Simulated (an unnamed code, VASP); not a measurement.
# In2S2O: VASP beside the unnamed code

Wanted: the spread between two codes on one cell, functional and k mesh. The cell is invented: As first built, before any earlier steps moved the atoms: it takes the In2S3 structure with some of its atoms replaced by other elements, volume scaled by an estimate. It may not be a known or stable phase. The cell is taken from a series of runs on this material, whose earlier steps may have relaxed or scaled it; both programs get it as it stands.

Method: plane waves, with VASP 6.6.1 beside it; single point at PBE, in the unnamed code.

**1. The starting structure**

Symmetry: Imm2, No. 44, orthorhombic system. Conventional cell: a = 4.020 Å, b = 11.583 Å, c = 5.558 Å, α = 90.00°, β = 90.00°, γ = 90.00°. In has 1 O at 2.01 Å and 3 S at 2.50 to 2.54 Å nearest. Nearest to S lie 3 In at 2.50 to 2.54 Å. Nearest to O lie 2 In at 2.01 Å. As first built, before any earlier steps moved the atoms: sites of the In2S3 structure (space group 44) filled with other elements, volume scaled by an estimate. Farther neighbours and most contacts between anions are not listed.

As a file:

```cif
data_structure
_symmetry_space_group_name_H-M 'P 1'
_symmetry_Int_Tables_number 1
_cell_length_a 6.7308
_cell_length_b 6.7308
_cell_length_c 6.7308
_cell_angle_alpha 145.252
_cell_angle_beta 61.263
_cell_angle_gamma 131.232
_cell_volume 129.38
loop_
_atom_site_label
_atom_site_type_symbol
_atom_site_fract_x
_atom_site_fract_y
_atom_site_fract_z
_atom_site_occupancy
In1 In 0.82178 0.97334 0.84844 1
In2 In 0.12490 0.97334 0.15156 1
S3 S 0.09354 0.75356 0.33998 1
S4 S 0.41357 0.75356 0.66002 1
O5 O 0.79620 0.79620 0.00000 1
```

**2. VASP: single point, PBE**

With cell and atoms fixed, the geometry can't cause a difference; cores, projectors, grids and the points listed under the comparison can.

Lines of VASP's logs that name or quote its potential files are left out.

INCAR

```
SYSTEM = In2S2O
PREC = Accurate
ENCUT = 670
EDIFF = 1E-06
NELM = 100
ISMEAR = -1
SIGMA = 0.05
LREAL = .FALSE.
ALGO = Normal
GGA = PE
NBANDS = 28
LORBIT = 11
LWAVE = .FALSE.
LCHARG = .FALSE.
KPAR = 2
ISIF = 2
```

POSCAR

```
In2S2O
1.0
   -2.0098546725      5.7915617127      2.7787780445
    2.0098546725     -5.7915617127      2.7787780445
    2.0098546725      5.7915617127     -2.7787780445
In S O
2 2 1
Direct
    0.8217842011      0.9733416667      0.8484425344
    0.1248991323      0.9733416667      0.1515574656
    0.0935413069      0.7535569008      0.3399844061
    0.4135725048      0.7535569008      0.6600155939
    0.7962038449      0.7962038449      0.0000000000
```

KPOINTS

```
Automatic mesh
0
Gamma
7 7 7
0 0 0
```

The projector-augmented-wave data sets are In_d_GW, S_GW and O_GW (PBE family, release 64).

On the command line:

```console
$ mpirun -np 2 vasp_std
```

Numbers of over 12 decimals in the logs are rounded to 6 here.

What it wrote:

```text
[banner, memory and clock lines left out]
running    2 mpi-ranks, on    1 nodes
 distrk:  each k-point on    1 cores,    2 groups
 distr:  one band on    1 cores,    1 groups

 POSCAR found type information on POSCAR InS O
 POSCAR found :  3 types and       5 ions
 LDA part: xc-table for (Slater+PW92), standard interpolation
 POSCAR, INCAR and KPOINTS ok, starting setup
 FFT: planning ... GRIDC
 FFT: planning ... GRID_SOFT
 FFT: planning ... GRID
 WAVECAR not read
 entering main loop
       N       E                     dE             d eps       ncg     rms          rms(c)
DAV:   1     0.550785681280E+03    0.55079E+03   -0.20048E+04  4844   0.687E+03
DAV:   2     0.108831561560E+03   -0.44195E+03   -0.42750E+03  6868   0.130E+03
DAV:   3    -0.838270555448E+01   -0.11721E+03   -0.11282E+03  7004   0.547E+02
DAV:   4    -0.243549242238E+02   -0.15972E+02   -0.15706E+02  7168   0.153E+02
DAV:   5    -0.254304184125E+02   -0.10755E+01   -0.10667E+01  7152   0.400E+01    0.155E+01
DAV:   6    -0.220583832752E+02    0.33720E+01   -0.13925E+01  7168   0.156E+02    0.672E+00
DAV:   7    -0.220754692861E+02   -0.17086E-01   -0.35366E+00  6744   0.277E+01    0.662E+00
DAV:   8    -0.220557248140E+02    0.19744E-01   -0.41678E-01  6776   0.110E+01    0.373E+00
DAV:   9    -0.220532365646E+02    0.24882E-02   -0.16890E-01  7120   0.905E+00    0.102E+00
DAV:  10    -0.220507345545E+02    0.25020E-02   -0.60194E-02  7136   0.588E+00    0.167E-01
DAV:  11    -0.220509504827E+02   -0.21593E-03   -0.58334E-03  7168   0.212E+00    0.147E-01
DAV:  12    -0.220511096799E+02   -0.15920E-03   -0.73362E-04  7000   0.456E-01    0.535E-02
DAV:  13    -0.220511434516E+02   -0.33772E-04   -0.21991E-04  7104   0.445E-01    0.248E-02
DAV:  14    -0.220511453947E+02   -0.19432E-05   -0.43894E-05  6520   0.114E-01    0.142E-02
DAV:  15    -0.220511475338E+02   -0.21390E-05   -0.99489E-06  5400   0.620E-02    0.674E-03
DAV:  16    -0.220511470375E+02    0.49629E-06   -0.23290E-06  3488   0.717E-02
   1 F= -.22051147E+02 E0= -.22051147E+02  d E =-.112671E-07
```

Parts of OUTCAR (step 2):

```text
ion  position               nearest neighbor table
   1  0.822  0.973  0.848-   5 2.01   4 2.50   3 2.54   3 2.54
   2  0.125  0.973  0.152-   5 2.01   3 2.50   4 2.54   4 2.54
   3  0.094  0.754  0.340-   2 2.50   1 2.54   1 2.54
   4  0.414  0.754  0.660-   1 2.50   2 2.54   2 2.54
   5  0.796  0.796  0.000-   2 2.01   1 2.01

  LATTYP: Found a body centered orthorhombic cell.
 ALAT       =     4.0197093450
 B/A-ratio  =     1.3825766024
 C/A-ratio  =     2.8815823313

 Subroutine GETGRP returns: Found  4 space group operations
 (whereof  4 operations were pure point group operations)

The static configuration has the point symmetry C_2v.

 Found     64 irreducible k-points:

   k-points           NKPTS =     64   k-points in BZ     NKDIM =     64   number of bands    NBANDS=     28

   dimension x,y,z NGX =    60 NGY =   60 NGZ =   60
   dimension x,y,z NGXF=   120 NGYF=  120 NGZF=  120

   ENCUT  =  670.0 eV  49.24 Ry    7.02 a.u.  14.21 14.21 14.21*2*pi/ulx,y,z

   NELECT =      44.0000    total number of electrons

 k-points in reciprocal lattice and weights: Automatic mesh
   0.00000000  0.00000000  0.00000000       0.003
   0.14285714  0.00000000 -0.00000000       0.012
   0.28571429  0.00000000  0.00000000       0.012
   0.42857143  0.00000000 -0.00000000       0.012
   0.00000000  0.14285714 -0.00000000       0.012
   0.14285714  0.14285714 -0.00000000       0.023
   0.28571429  0.14285714  0.00000000       0.023
   0.42857143  0.14285714 -0.00000000       0.023
  -0.42857143  0.14285714  0.00000000       0.023
[...]
0.42857143 -0.42857143  0.42857143       0.006
  -0.42857143 -0.42857143  0.42857143       0.006

 average (electrostatic) potential at core
       1 -76.2022       2 -76.2022       3 -92.5048       4 -92.5048       5 -72.1381

 E-fermi :   1.9567

 k-point     1 :       0.0000    0.0000    0.0000
  band No.  band energies     occupation
    ...
     18      -0.4707      2.00000
     19       0.0822      2.00000
     20       0.8683      2.00000
     21       1.0240      2.00000
     22       1.0778      2.00000
     23       2.6420      0.00000
     24       5.0293      0.00000
     25       6.2859      0.00000
     26       6.5525      0.00000
     27       7.6929      0.00000
    ...

 k-point     2 :       0.1429    0.0000   -0.0000
  band No.  band energies     occupation
    ...
     18      -0.4502      2.00000
     19       0.0838      2.00000
     20       0.6706      2.00000
     21       0.9075      2.00000
     22       1.0559      2.00000
     23       2.9762      0.00000
     24       4.9704      0.00000
     25       6.1828      0.00000
     26       6.5476      0.00000
     27       7.7316      0.00000
    ...

 k-point     3 :       0.2857    0.0000    0.0000
  band No.  band energies     occupation
    ...
     18      -0.3339      2.00000
     19       0.0624      2.00000
     20       0.2931      2.00000
     21       0.8077      2.00000
     22       1.0183      2.00000
     23       3.5562      0.00000
     24       4.7489      0.00000
     25       5.9540      0.00000
     26       6.5854      0.00000
     27       7.7842      0.00000
    ...

  Total        0.0753934     -0.1146027     -0.0621771      0.0000000      0.0000000      0.0000000
  in kB        0.9336190     -1.4191592     -0.7699581      0.0000000      0.0000000      0.0000000
  external PRESSURE =      -0.4184994 kB  Pullay stress =       0.0000000 kB

  energy-cutoff  :      670.00
  volume of cell :      129.38
      direct lattice vectors                 reciprocal lattice vectors
    -2.009854672  5.791561713  2.778778045     0.000000000  0.086332500  0.179935206
     2.009854672 -5.791561713  2.778778045     0.248774206  0.000000000  0.179935206
     2.009854672  5.791561713 -2.778778045     0.248774206  0.086332500  0.000000000

 POSITION                                       TOTAL-FORCE (eV/Angst)
 -----------------------------------------------------------------------------------
      2.00985      4.03605      2.63062        -0.000000      0.034090     -0.025721
      2.00985     -4.03605      2.63062        -0.000000     -0.034090     -0.025721
      2.00985     -1.85348      1.40916         0.000000      0.022120     -0.019990
      2.00985      1.85348      1.40916         0.000000     -0.022120     -0.019990
      0.00000      0.00000      4.42495        -0.000000      0.000000      0.091421
 -----------------------------------------------------------------------------------
    total drift:                                0.000009     -0.000027     -0.000274

  FREE ENERGIE OF THE ION-ELECTRON SYSTEM (eV)
  ---------------------------------------------------
  free  energy   TOTEN  =       -22.0511470375 eV

  energy  without entropy=      -22.0511470262  energy(sigma->0) =      -22.05114703

 total charge
# of ion       s       p       d       f       tot
--------------------------------------------------
    1        0.706   0.606   9.993   0.044  11.350
    2        0.706   0.606   9.993   0.044  11.350
    3        1.334   2.331   0.020   0.000   3.685
    4        1.334   2.331   0.020   0.000   3.685
    5        1.548   3.332   0.000   0.000   4.880
--------------------------------------------------
tot          5.627   9.205  20.027   0.089  34.948

[... 3 further parts left out ...]
```

The run ends at a pressure of -0.04 GPa, with forces up to 0.091 eV/Å.

**3. The unnamed code: single point, PBE**

The unnamed code runs on its default PAW (the set named soft_2) files.

The same cell, functional, mesh and smearing now go to the unnamed code, which takes its cutoff from its data sets.

input.yaml

```yaml
crystal:
  lattice:
    - [-2.0098546725, 5.7915617127, 2.7787780445]
    - [2.0098546725, -5.7915617127, 2.7787780445]
    - [2.0098546725, 5.7915617127, -2.7787780445]
  atoms:
    - { symbol: In, position: [0.8217842011, 0.9733416667, 0.8484425344] }
    - { symbol: In, position: [0.1248991323, 0.9733416667, 0.1515574656] }
    - { symbol: S, position: [0.0935413069, 0.7535569008, 0.3399844061] }
    - { symbol: S, position: [0.4135725048, 0.7535569008, 0.6600155939] }
    - { symbol: O, position: [0.7962038449, 0.7962038449, 0.0] }
hamiltonian:
  xc: pbe
  pseudopotentials: { kind: paw }
kpoints:
  mp_grid: { grid: [7, 7, 7] }
scf:
  occupations: { method: fermi_dirac, width: 0.05 }
  n_extra_bands: 5
output:
  forces: true
  stress: true
  eigenvalues: true
```

On the command line:

```console
$ dft run input.yaml --threads 2 --pin off --max-ram 4608MiB --backend cpu --events-out ev --progress --plain --runs-dir out
```

What it wrote:

```text
basis.fft_grid_basis auto: the FFT boxes are laid along the combinations [[1, 1, 0], [0, 1, 1], [0, 0, 1]] of the cell's own vectors, 5.558, 4.020 and 6.731 Å long. The dense box has 40×27×45 points. Along the cell's own vectors, as sized, it would have 45×45×45, 1.88 times as many. Of the 4 symmetry operations that the crystal satisfies within crystal.symmetry.tolerance (time reversal apart; of a slab, those that ke [...]
scf.n_extra_bands = 5 over 22 filled bands (N_el = 44.0): the run solves 27 bands
Engine: dft, aarch64-unknown-linux-gnu
Pseudopotentials: kind: paw
Pseudopotential: In, paw, valence charge 13, recommended cutoff 420 eV (normal), In.paw
Pseudopotential: S, paw, valence charge 6, recommended cutoff 420 eV (normal), S.paw
Pseudopotential: O, paw, valence charge 6, recommended cutoff 420 eV (normal), O.paw
Functional definition: PBE
  parameter kappa = 0.804
  parameter beta = 0.066725
  exchange = pbe_x(kappa = kappa, mu = beta*pi^2/3)
  correlation = pbe_c(beta = beta)
Crystal: 5 atoms, lattice volume = 129.382 Å³
Basis set: ecut = 420 eV, 2549 PW (Γ), FFT grids on a1+a2, a2+a3, a3, exchange–correlation on 80×54×90 points (8 copies of the dense FFT grid, shifted against one another)
Bands: 27, of which v1, the nominal top of the filled ones, is band 22 counted from 1 (21 counted from 0)
Symmetry: 4 space group operations
Space group: Imm2 (ITA 44), of the structure as read, at distance tolerance 5.1e-5 Å
k-points: 64 of 343 (time reversal used)
Non-local potential: In, projectors of the file, l = 0: 2, l = 1: 2, l = 2: 2, l = 3: 2
Non-local potential: S, projectors of the file, l = 0: 2, l = 1: 2, l = 2: 2
Non-local potential: O, projectors of the file, l = 0: 2, l = 1: 2, l = 2: 1
PAW form: soft (Blöchl's): semilocal exchange-correlation on the pseudo side does not see the compensation charge
PAW one-centre angular grid: In, 590 points (default); XC on 64 Gauss nodes
PAW one-centre angular grid: S, 110 points (default); XC on 64 Gauss nodes
PAW one-centre angular grid: O, 110 points (default); XC on 64 Gauss nodes
Initial density: superposition of atomic densities (neutral atoms: chi_scale 0, normalization atom), corrected by the library's trained network
Initial wavefunctions: pseudopotential atomic-orbital guess
Functional: x = pbe(κ = 0.804, μ = 0.219515), c = pbe(β = 0.066725)
SCF iter   1: F=—  HF=-13568.462443 eV  |F-HF|=—  |Δ(HF+E_count)|=         —  Δρ=1.54e-3  dr2=3.95e-3  ethr=1.77e-3  ⟨swp⟩=6.4  Hψ=7992  notcnv=0
preconditioner: auto → Resta (q_TF=auto, 2.279 Å⁻¹)  ε∞=3.6  [insulator: Δε(μ)=1.590 eV  Ē_g=13.380 eV  σ=0.050 eV  W_gap=1.00  n_scr=34 (ndim 8)  ℏωp=21.7 eV  f_vac=0.134  D(μ)=0.00/eV (n_scr^D=0)  ε∞_Penn≈3.6]
SCF iter   2: F=—  HF=-13568.463133 eV  |F-HF|=—  |Δ(HF+E_count)|=   6.90e-4  Δρ=7.85e-4  dr2=9.26e-4  ethr=8.97e-6  ⟨swp⟩=2.0  Hψ=3690  notcnv=0
SCF iter   3: F=—  HF=-13568.463227 eV  |F-HF|=—  |Δ(HF+E_count)|=   9.32e-5  Δρ=4.86e-4  dr2=2.85e-4  ethr=2.10e-6  ⟨swp⟩=2.0  Hψ=3078  notcnv=0
SCF iter   4: F=—  HF=-13568.463318 eV  |F-HF|=—  |Δ(HF+E_count)|=   9.09e-5  Δρ=1.28e-4  dr2=2.18e-5  ethr=6.47e-7  ⟨swp⟩=2.0  Hψ=2172  notcnv=0
SCF iter   5: F=—  HF=-13568.463370 eV  |F-HF|=—  |Δ(HF+E_count)|=   5.22e-5  Δρ=3.38e-5  dr2=2.28e-6  ethr=4.95e-8  ⟨swp⟩=2.0  Hψ=2230  notcnv=0
SCF iter   6: F=—  HF=-13568.463374 eV  |F-HF|=—  |Δ(HF+E_count)|=   3.80e-6  Δρ=1.17e-5  dr2=2.43e-7  ethr=5.18e-9  ⟨swp⟩=2.0  Hψ=2230  notcnv=0
SCF iter   7: F=-13568.463374 eV  HF=-13568.463374 eV  |F-HF|=1.79e-8  |Δ(HF+E_count)|=   5.13e-7  Δρ=2.56e-6  dr2=1.20e-8  ethr=2.27e-10  ⟨swp⟩=8.2  Hψ=7522  notcnv=0
SCF 1 converged in 7 iterations: F = -13568.463374 eV  dr2 = 1.20e-8
  greatest PAW one-centre occupation: 0.985 electrons in one spin orbital (limit 2), on the In atom at site 1 (counted from 0), in its partial waves of l = 2
SCF converged after 7 iterations
Free energy (F): -13568.463374 eV
Harris-Foulkes:  -13568.463374 eV  (|F-HF|=1.79e-8)
Internal energy: -13568.463374 eV  (E = F + TS)
E sigma→0 (E₀):  -13568.463374 eV
Fermi energy:    4.475690 eV
--- Per-component energies (eV) ---
  E_band       = -216.880779
  E_kinetic    = 871.321208
  E_local      = -3857.101853  (includes V_loc(G=0)·N_el)
  E_nonlocal   = 843.328832
  E_hartree    = 1524.336339
  E_xc         = -694.776003
  E_vxc        = -462.721547  (∫ρ·V_xc dr)
  E_paw        = -9673.803601  (= ΣΔE_a)
  E_vpaw       = -660.382636  (= ΣTr[D̂ρ^β])
  E_aug_tail   = 0.002439  (compensation charges beyond the density's cutoff)
  E_ewald      = -2581.770735
  E_smearing   = -0.000000  (= −TS)
  E_closure    = 0.000000  (closes the sum)
  Σ components = -13568.463374   (vs F -13568.463374, Δ=0.00e0)
--- Forces (eV/Å), atoms counted from 1 ---
  atom   1  In    -0.00000000     0.04009944    -0.02574949
  atom   2  In     0.00000000    -0.04009944    -0.02574949
  atom   3  S     -0.00000000     0.02428610    -0.01692609
  atom   4  S      0.00000000    -0.02428610    -0.01692609
  atom   5  O      0.00000000    -0.00000000     0.08532864
  max |Σ_I F_I| component: 2.25e-5 eV/Å
--- Stress (GPa, compression-positive) ---
        0.173041       0.000000       0.000000
        0.000000      -0.086000      -0.000000
        0.000000      -0.000000       0.004480
  P = ⅓ Tr σ = 0.0305 GPa (0.305 kbar)
--- Band table (eV; the first three rows and the last of 64) ---
  k-point 0: bands = [... 18 lower, 2.6005, 3.3912, 3.5406, 3.5892, 5.1698, 7.5553, 8.8108, 9.0740, ... 1 higher]
  k-point 1: bands = [... 18 lower, 2.4125, 3.2319, 3.3598, 3.4983, 5.7644, 8.1078, 8.8425, 9.2509, ... 1 higher]
  k-point 2: bands = [... 18 lower, 2.4032, 2.8842, 3.1229, 3.3313, 6.6355, 8.2490, 8.4940, 8.8819, ... 1 higher]
  k-point 63: bands = [... 18 lower, 2.5063, 2.7072, 3.0386, 3.4803, 6.9369, 7.0820, 8.0870, 8.9992, ... 1 higher]
```

The job ended after 10 s (2 threads of Arm Neoverse V2, shared host; peak memory 0.45 GiB).

The run ends at a pressure of 0.03 GPa, with forces up to 0.085 eV/Å.

**4. Differences**

Known differences besides the PAW data sets themselves: the cutoff is 420 eV in the unnamed code and 670 eV in VASP; VASP leaves aspherical gradient terms in its spheres out (LASPH is not set), the unnamed code keeps them. Total energies have different zeros and are not compared.

Both answers:

```
              quantity  unnamed  VASP  difference
        pressure (GPa)    0.03  -0.04       +0.07
gap on the k mesh (eV)   1.579  1.561      +0.018
```

Forces (eV/Å; atoms numbered as in POSCAR):

```
atom        unnamed x, y, z           VASP x, y, z
 In1   0.000, 0.040, -0.026   0.000, 0.034, -0.026
 In2  0.000, -0.040, -0.026  0.000, -0.034, -0.026
  S3   0.000, 0.024, -0.017   0.000, 0.022, -0.020
  S4  0.000, -0.024, -0.017  0.000, -0.022, -0.020
  O5    0.000, 0.000, 0.085    0.000, 0.000, 0.091
```

The forces differ by 3.0 meV/Å r.m.s., which is 10.0 % of the r.m.s. force of 0.03 eV/Å (both taken over all components). The unnamed code's pressure holds a Pulay correction of 0.13 GPa; VASP's holds none.

**5. Further runs**

How far does this hang on the set-up? Further runs change one program's set-up at a time, as the table lists.

```csv
run,r.m.s. force difference (meV/Å)
as above,3.0
"VASP with the data sets In_d, S_h and O_h and a cutoff of 1230 eV",24
```

**6. Outcome**

| Item | Value |
| --- | --- |
| r.m.s. force difference (single point, PBE) | 3.0 meV/Å |

The r.m.s. force difference is 3.0 meV/Å (single point, PBE), within the 12 meV/Å picked in this series as the mark of a large difference. For single point, PBE: no further run halves the r.m.s. force difference (one raises it to 24 meV/Å). How closely two codes agree says nothing of how well the functional describes the real material.

[Lines on the potential files, build, host, timing and source positions are cut from VASP's logs without a mark.]

[Logs are printed without paths, hosts, clocks, repeated set-up lines and the standing remarks that a program may print on its own settings, such as how far it seeks lower states.]

[Hosts, paths, dates, database ids (printed as entryN), source tags and the programs' standing remarks are cut or masked in the printed files.]
